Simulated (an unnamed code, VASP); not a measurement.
## SnS2 (Berndtite-2T): VASP beside the unnamed code

Aim: how closely do two programs agree when they are given the same cell, functional and k mesh?

Method: plane waves, with VASP 6.6.1 beside it; G0W0 gap at PBE, in the unnamed code.

The database entry behind the starting cell differs from later determinations by our own check (c about 0.5 % short), so it need not match the best structure at ambient conditions.

**1. The structure**

It takes space group P-3m1 (No. 164, trigonal). Conventional cell: a = 3.675 Å, b = 3.675 Å, c = 5.868 Å, α = 90.00°, β = 90.00°, γ = 120.00°. Nearest to Sn lie 6 S at 2.59 Å. Nearest to S lie 3 Sn at 2.59 Å. Farther neighbours and most contacts between anions are not listed.

Coordinates:

```xyz
3
Lattice="3.6754 0.0000 0.0000 -1.8377 3.1830 0.0000 0.0000 0.0000 5.8680" Properties=species:S:1:pos:R:3 pbc="T T T"
Sn    0.0000    0.0000    0.0000
S     1.8377    1.0610    4.3798
S     0.0000    2.1220    1.4882
```

**2. VASP: G0W0 gap, PBE**

Quasiparticle shifts depend on high empty states and on the cores, so they are the hardest test of two PAW sets.

Lines of VASP's logs that name or quote its potential files are left out.

Input file INCAR:

```
SYSTEM = SnS2
PREC = Accurate
ENCUT = 300
ISMEAR = 0
SIGMA = 0.01
LREAL = .FALSE.
GGA = PE
NBANDS = 288
ALGO = EVGW0
NELMGW = 1
ENCUTGW = 150
NOMEGA = 48
PRECFOCK = Fast
NBANDSGW = 24
LWAVE = .FALSE.
LCHARG = .FALSE.
```

Input file POSCAR:

```
SnS2
1.0
    3.6753900000      0.0000000000      0.0000000000
   -1.8376950000      3.1829811088      0.0000000000
    0.0000000000      0.0000000000      5.8680000000
Sn S
1 2
Direct
    0.0000000000      0.0000000000      0.0000000000
    0.6666666667      0.3333333333      0.7463795953
    0.3333333333      0.6666666667      0.2536204047
```

Input file KPOINTS:

```
Automatic mesh
0
Gamma
6 6 4
0 0 0
```

PAW data sets: Sn_d_GW and S_GW (PBE family, release 64).

Command:

```bash
$ mpirun -np 8 vasp_std
```

Numbers of over 12 decimals in the logs are rounded to 6 here.

Output:

```text
[banner, memory and clock lines left out]
running    8 mpi-ranks, on    1 nodes
 distrk:  each k-point on    8 cores,    1 groups
 distr:  one band on    1 cores,    8 groups

 POSCAR found type information on POSCAR SnS
 POSCAR found :  2 types and       3 ions
|                                                                             |
|           W    W    AA    RRRRR   N    N  II  N    N   GGGG   !!!           |
|           W    W   A  A   R    R  NN   N  II  NN   N  G    G  !!!           |
|           W    W  A    A  R    R  N N  N  II  N N  N  G       !!!           |
|           W WW W  AAAAAA  RRRRR   N  N N  II  N  N N  G  GGG   !            |
|           WW  WW  A    A  R   R   N   NN  II  N   NN  G    G                |
|           W    W  A    A  R    R  N    N  II  N    N   GGGG   !!!           |
|                                                                             |
|     For optimal performance we recommend to set                             |
|       NCORE = 2 up to number-of-cores-per-socket                            |
|     NCORE specifies how many cores store one orbital (NPAR=cpu/NCORE).      |
|     This setting can greatly improve the performance of VASP for DFT.       |
|     The default, NCORE=1 might be grossly inefficient on modern             |
|     multi-core architectures or massively parallel machines. Do your        |
|     Unfortunately you need to use the default for GW and RPA                |
|     calculations (for HF NCORE is supported but not extensively tested      |
|     yet).                                                                   |
|                                                                             |

|                                                                             |
|           W    W    AA    RRRRR   N    N  II  N    N   GGGG   !!!           |
|           W    W   A  A   R    R  NN   N  II  NN   N  G    G  !!!           |
|           W    W  A    A  R    R  N N  N  II  N N  N  G       !!!           |
|           W WW W  AAAAAA  RRRRR   N  N N  II  N  N N  G  GGG   !            |
|           WW  WW  A    A  R   R   N   NN  II  N   NN  G    G                |
|           W    W  A    A  R    R  N    N  II  N    N   GGGG   !!!           |
|                                                                             |
|     The default for ENCUTGWSOFT is different in this version of VASP.       |
|     please manually set ENCUTGWSOFT =150 in the INCAR file.                 |
|                                                                             |

 LDA part: xc-table for (Slater+PW92), standard interpolation
 found WAVECAR, reading the header
 POSCAR, INCAR and KPOINTS ok, starting setup
 FFT: planning ... GRIDC
 FFT: planning ... GRID_SOFT
 FFT: planning ... GRID
 reading WAVECAR
 the WAVECAR file was read successfully
 initial charge from wavefunction

 The Fermi energy was updated, please check that it is located mid-gap
 values below the HOMO (VB) or above the LUMO (CB) will cause erroneous energies
 E-fermi :   4.3851

 calculate exact exchange contribution
 the WAVEDER file was read successfully
energies w=
    0.000    0.000    0.610    0.000    1.218    0.000    1.821    0.000
    2.417    0.000    3.005    0.000    3.583    0.000    4.150    0.000
    4.707    0.000    5.254    0.000    5.791    0.000    6.319    0.000
    6.839    0.000    7.354    0.000    7.864    0.000    8.371    0.000
    8.877    0.000    9.384    0.000    9.895    0.000   10.411    0.000
   10.936    0.000   11.471    0.000   12.022    0.000   12.589    0.000
   13.180    0.000   13.796    0.000   14.444    0.000   15.129    0.000
   15.860    0.000   16.644    0.000   17.493    0.000   18.419    0.000
   19.439    0.000   20.572    0.000   21.844    0.000   23.288    0.000
   24.950    0.000   26.888    0.000   29.184    0.000   31.955    0.000
   35.371    0.000   39.694    0.000   45.339    0.000   53.022    0.000
   64.072    0.000   81.283    0.000  111.690    0.000  179.555    0.000
 responsefunction array rank=     304
 LDA part: xc-table for (Slater+PW92), standard interpolation

 allocating   6 responsefunctions rank=   304
 shmem allocating  48 responsefunctions rank=   304
 response function shared by NCSHMEM nodes    1
 Doing            6  frequencies on each core in blocks of           48
NQ=   1    0.0000    0.0000    0.0000,
|.........|.........|.........|.........|.........|.........|.........|.........
 performed       1361000 updates of chi_q(r,r)
 total number of BLAS operations        897.08 Gflops
NQ=   2    0.1667    0.0000    0.0000,
|.........|.........|.........|.........|.........|.........|.........|.........
 performed       3966000 updates of chi_q(r,r)
 total number of BLAS operations       2614.00 Gflops
NQ=   3    0.3333    0.0000    0.0000,
|.........|.........|.........|.........|.........|.........|.........|.........
 performed       6571000 updates of chi_q(r,r)
 total number of BLAS operations       4248.20 Gflops
NQ=   4    0.5000   -0.0000    0.0000,
|.........|.........|.........|.........|.........|.........|.........|.........
 performed       8443000 updates of chi_q(r,r)
 total number of BLAS operations       5508.26 Gflops
NQ=   5    0.1667    0.1667    0.0000,
|.........|.........|.........|.........|.........|.........|.........|.........
 performed      11048000 updates of chi_q(r,r)
 total number of BLAS operations       7142.45 Gflops
NQ=   6    0.3333    0.1667    0.0000,
|.........|.........|.........|.........|.........|.........|.........|.........
 performed      14068000 updates of chi_q(r,r)
 total number of BLAS operations       9132.66 Gflops
NQ=   7    0.3333    0.3333    0.0000,
|.........|.........|.........|.........|.........|.........|.........|.........
 performed      15705000 updates of chi_q(r,r)
 total number of BLAS operations      10219.46 Gflops
NQ=   8    0.0000    0.0000    0.2500,
|.........|.........|.........|.........|.........|.........|.........|.........
 performed      17342000 updates of chi_q(r,r)
 total number of BLAS operations      11306.26 Gflops
NQ=   9    0.1667    0.0000    0.2500,
|.........|.........|.........|.........|.........|.........|.........|.........
 performed      19947000 updates of chi_q(r,r)
 total number of BLAS operations      13071.38 Gflops
NQ=  10    0.0000    0.1667    0.2500,
|.........|.........|.........|.........|.........|.........|.........|.........
 performed      22524000 updates of chi_q(r,r)
 total number of BLAS operations      14817.76 Gflops
NQ=  11    0.3333    0.0000    0.2500,
|.........|.........|.........|.........|.........|.........|.........|.........
 performed      25129000 updates of chi_q(r,r)
 total number of BLAS operations      16498.98 Gflops
NQ=  12    0.0000    0.3333    0.2500,
|.........|.........|.........|.........|.........|.........|.........|.........
 performed      27706000 updates of chi_q(r,r)
 total number of BLAS operations      18162.36 Gflops
NQ=  13    0.5000   -0.0000    0.2500,
|.........|.........|.........|.........|.........|.........|.........|.........
 performed      30311000 updates of chi_q(r,r)
 total number of BLAS operations      19915.36 Gflops
NQ=  14    0.1667    0.1667    0.2500,
|.........|.........|.........|.........|.........|.........|.........|.........
 performed      33331000 updates of chi_q(r,r)
 total number of BLAS operations      21891.72 Gflops
NQ=  15    0.3333    0.1667    0.2500,
|.........|.........|.........|.........|.........|.........|.........|.........
 performed      36351000 updates of chi_q(r,r)
 total number of BLAS operations      23854.28 Gflops
NQ=  16   -0.1667    0.5000    0.2500,
|.........|.........|.........|.........|.........|.........|.........|.........
 performed      39371000 updates of chi_q(r,r)
 total number of BLAS operations      25816.84 Gflops
NQ=  17    0.3333    0.3333    0.2500,
|.........|.........|.........|.........|.........|.........|.........|.........
 performed      41174000 updates of chi_q(r,r)
 total number of BLAS operations      26964.37 Gflops
NQ=  18    0.0000    0.0000    0.5000,
|.........|.........|.........|.........|.........|.........|.........|.........
 performed      42535000 updates of chi_q(r,r)
 total number of BLAS operations      27944.56 Gflops
NQ=  19    0.1667    0.0000    0.5000,
|.........|.........|.........|.........|.........|.........|.........|.........
 performed      45140000 updates of chi_q(r,r)
 total number of BLAS operations      29770.85 Gflops
NQ=  20    0.3333    0.0000    0.5000,
|.........|.........|.........|.........|.........|.........|.........|.........
 performed      47745000 updates of chi_q(r,r)
 total number of BLAS operations      31428.48 Gflops
NQ=  21    0.5000   -0.0000    0.5000,
|.........|.........|.........|.........|.........|.........|.........|.........
 performed      49617000 updates of chi_q(r,r)
 total number of BLAS operations      32671.22 Gflops
NQ=  22    0.1667    0.1667    0.5000,
|.........|.........|.........|.........|.........|.........|.........|.........
 performed      52222000 updates of chi_q(r,r)
 total number of BLAS operations      34448.49 Gflops
NQ=  23    0.3333    0.1667    0.5000,
|.........|.........|.........|.........|.........|.........|.........|.........
 performed      55242000 updates of chi_q(r,r)
 total number of BLAS operations      36369.95 Gflops
NQ=  24    0.3333    0.3333    0.5000,
|.........|.........|.........|.........|.........|.........|.........|.........
 performed      56879000 updates of chi_q(r,r)
 total number of BLAS operations      37411.94 Gflops
 resolving degeneracies of screened two electron integrals

 calculate QP shifts <psi_nk| G(iteration)W_0 |psi_nk>: iteration 1
 entering main loop
```

OUTCAR, selected parts (step 2):

```text
ion  position               nearest neighbor table
   1  0.000  0.000  0.000-   2 2.59   3 2.59   3 2.59   2 2.59   2 2.59   3 2.59
   2  0.667  0.333  0.746-   1 2.59   1 2.59   1 2.59
   3  0.333  0.667  0.254-   1 2.59   1 2.59   1 2.59

  LATTYP: Found a hexagonal cell.
 ALAT       =     3.6753900000
 C/A-ratio  =     1.5965652625

 Subroutine GETGRP returns: Found 12 space group operations
 (whereof 12 operations were pure point group operations)

The static configuration has the point symmetry D_3d.

 Found     24 irreducible k-points:

   k-points           NKPTS =     24   k-points in BZ     NKDIM =    144   number of bands    NBANDS=    288

   dimension x,y,z NGX =    24 NGY =   24 NGZ =   36
   dimension x,y,z NGXF=    48 NGYF=   48 NGZF=   72

   ENCUT  =  300.0 eV  22.05 Ry    4.70 a.u.   5.19  5.19  8.29*2*pi/ulx,y,z

   NELECT =      26.0000    total number of electrons

  energy-cutoff  :      300.00
  volume of cell :       68.65
      direct lattice vectors                 reciprocal lattice vectors
     3.675390000  0.000000000  0.000000000     0.272079970  0.157085444  0.000000000
    -1.837695000  3.182981109  0.000000000     0.000000000  0.314170888  0.000000000
     0.000000000  0.000000000  5.868000000     0.000000000  0.000000000  0.170415815

 k-points in reciprocal lattice and weights: Automatic mesh
   0.00000000  0.00000000  0.00000000       0.007
   0.16666667  0.00000000  0.00000000       0.042
   0.33333333  0.00000000  0.00000000       0.042
   0.50000000 -0.00000000  0.00000000       0.021
   0.16666667  0.16666667  0.00000000       0.042
   0.33333333  0.16666667  0.00000000       0.083
   0.33333333  0.33333333  0.00000000       0.014
   0.00000000  0.00000000  0.25000000       0.014
   0.16666667  0.00000000  0.25000000       0.042
[...]
0.33333333  0.16666667  0.50000000       0.083
   0.33333333  0.33333333  0.50000000       0.014

 E-fermi :   4.3851

 QP shifts <psi_nk| G(iteration)W_0 |psi_nk>: iteration 1
 for sc-GW calculations column KS-energies equals QP-energies in previous step
 and V_xc(KS)=  KS-energies - (<T + V_ion + V_H > + <T+V_H+V_ion>^1  + <V_x>^1)
 k-point   1 :       0.0000    0.0000    0.0000
  band No.  KS-energies  QP-energies   sigma(KS)   V_xc(KS)     V^pw_x(r,r')   Z            occupation Imag(sigma)
    ...
     10       3.0497       2.4542     -14.0585     -13.2444     -15.8094       0.7316       2.0000       0.1090
     11       3.2936       2.7491     -14.0738     -13.3233     -15.7298       0.7255       2.0000       0.1067
     12       3.2936       2.7491     -14.0738     -13.3233     -15.7298       0.7255       2.0000       0.1067
     13       3.7113       3.1004     -14.2927     -13.4542     -16.0856       0.7286       2.0000       0.1050
     14       5.4225       5.6392     -11.9300     -12.2102      -8.4984       0.7733       0.0000      -0.0331
     15       7.2879       7.4792     -10.0958     -10.3398      -5.9844       0.7843       0.0000      -0.0737
     16       9.0457       9.4077     -10.9306     -11.4017      -6.2795       0.7685       0.0000      -0.1246
     17       9.0457       9.4077     -10.9306     -11.4017      -6.2795       0.7685       0.0000      -0.1246
    ...

 k-point   2 :       0.1667    0.0000    0.0000
  band No.  KS-energies  QP-energies   sigma(KS)   V_xc(KS)     V^pw_x(r,r')   Z            occupation Imag(sigma)
    ...
     10       2.2937       1.6997     -13.4191     -12.5965     -15.3238       0.7220       2.0000       0.1392
     11       2.2992       1.6950     -13.6588     -12.8215     -15.6434       0.7216       2.0000       0.1374
     12       3.5406       2.9893     -14.2329     -13.4778     -15.8168       0.7300       2.0000       0.0990
     13       3.6688       3.0596     -14.2179     -13.3811     -16.0032       0.7280       2.0000       0.1046
     14       6.3947       6.6963     -12.6255     -13.0281      -8.9608       0.7492       0.0000      -0.0530
     15       8.0810       8.3115     -10.3630     -10.6588      -6.0772       0.7795       0.0000      -0.0863
     16       9.0546       9.3500     -10.9291     -11.3136      -6.4230       0.7681       0.0000      -0.1220
     17       9.4826       9.8694     -11.1295     -11.6362      -6.3557       0.7632       0.0000      -0.1442
    ...

 k-point   3 :       0.3333    0.0000    0.0000
  band No.  KS-energies  QP-energies   sigma(KS)   V_xc(KS)     V^pw_x(r,r')   Z            occupation Imag(sigma)
    ...
     10       1.0087       0.3358     -12.8165     -11.8740     -15.4709       0.7139       2.0000       0.2510
     11       1.5009       0.8782     -13.3547     -12.4863     -15.6200       0.7171       2.0000       0.1835
     12       3.2007       2.5832     -13.7209     -12.8661     -15.5867       0.7223       2.0000       0.1138
     13       3.4665       2.9028     -14.1747     -13.4013     -15.7898       0.7289       2.0000       0.1009
     14       5.7295       5.9775     -11.8276     -12.1542      -8.2965       0.7596       0.0000      -0.0473
     15       8.2793       8.5221     -10.4595     -10.7722      -6.1547       0.7763       0.0000      -0.0918
     16       9.7320      10.1134     -11.0219     -11.5274      -6.2603       0.7546       0.0000      -0.1551
     17       9.9602      10.1335      -9.5551      -9.7799      -5.0984       0.7708       0.0000      -0.1233
    ...

 k-point   4 :       0.5000   -0.0000    0.0000
  band No.  KS-energies  QP-energies   sigma(KS)   V_xc(KS)     V^pw_x(r,r')   Z            occupation Imag(sigma)
    ...
     10       0.9526       0.2770     -12.8296     -11.8793     -15.6198       0.7110       2.0000       0.2701
     11       1.1919       0.5607     -13.2540     -12.3747     -15.6276       0.7178       2.0000       0.2071
     12       2.6122       1.9931     -13.0517     -12.1898     -15.0060       0.7183       2.0000       0.1338
     13       3.3900       2.8190     -14.1341     -13.3500     -15.7769       0.7282       2.0000       0.1029
     14       5.3483       5.5468     -11.8817     -12.1428      -8.5824       0.7601       0.0000      -0.0398
     15       8.0840       8.3053     -10.1960     -10.4797      -5.9546       0.7800       0.0000      -0.0886
     16       9.5742       9.7079      -9.3165      -9.4885      -5.0144       0.7773       0.0000      -0.1092
     17       9.6454      10.0161     -10.8596     -11.3466      -6.1770       0.7611       0.0000      -0.1503
    ...

[... 4 further parts left out ...]
```

[end of part 1 of 2]

[Lines on the potential files, build, host, timing and source positions are cut from VASP's logs without a mark.]

[Logs are printed without paths, hosts, clocks, repeated set-up lines and the standing remarks that a program may print on its own settings, such as how far it seeks lower states.]

[Hosts, paths, dates, database ids (printed as entryN), source tags and the programs' standing remarks are cut or masked in the printed files.]
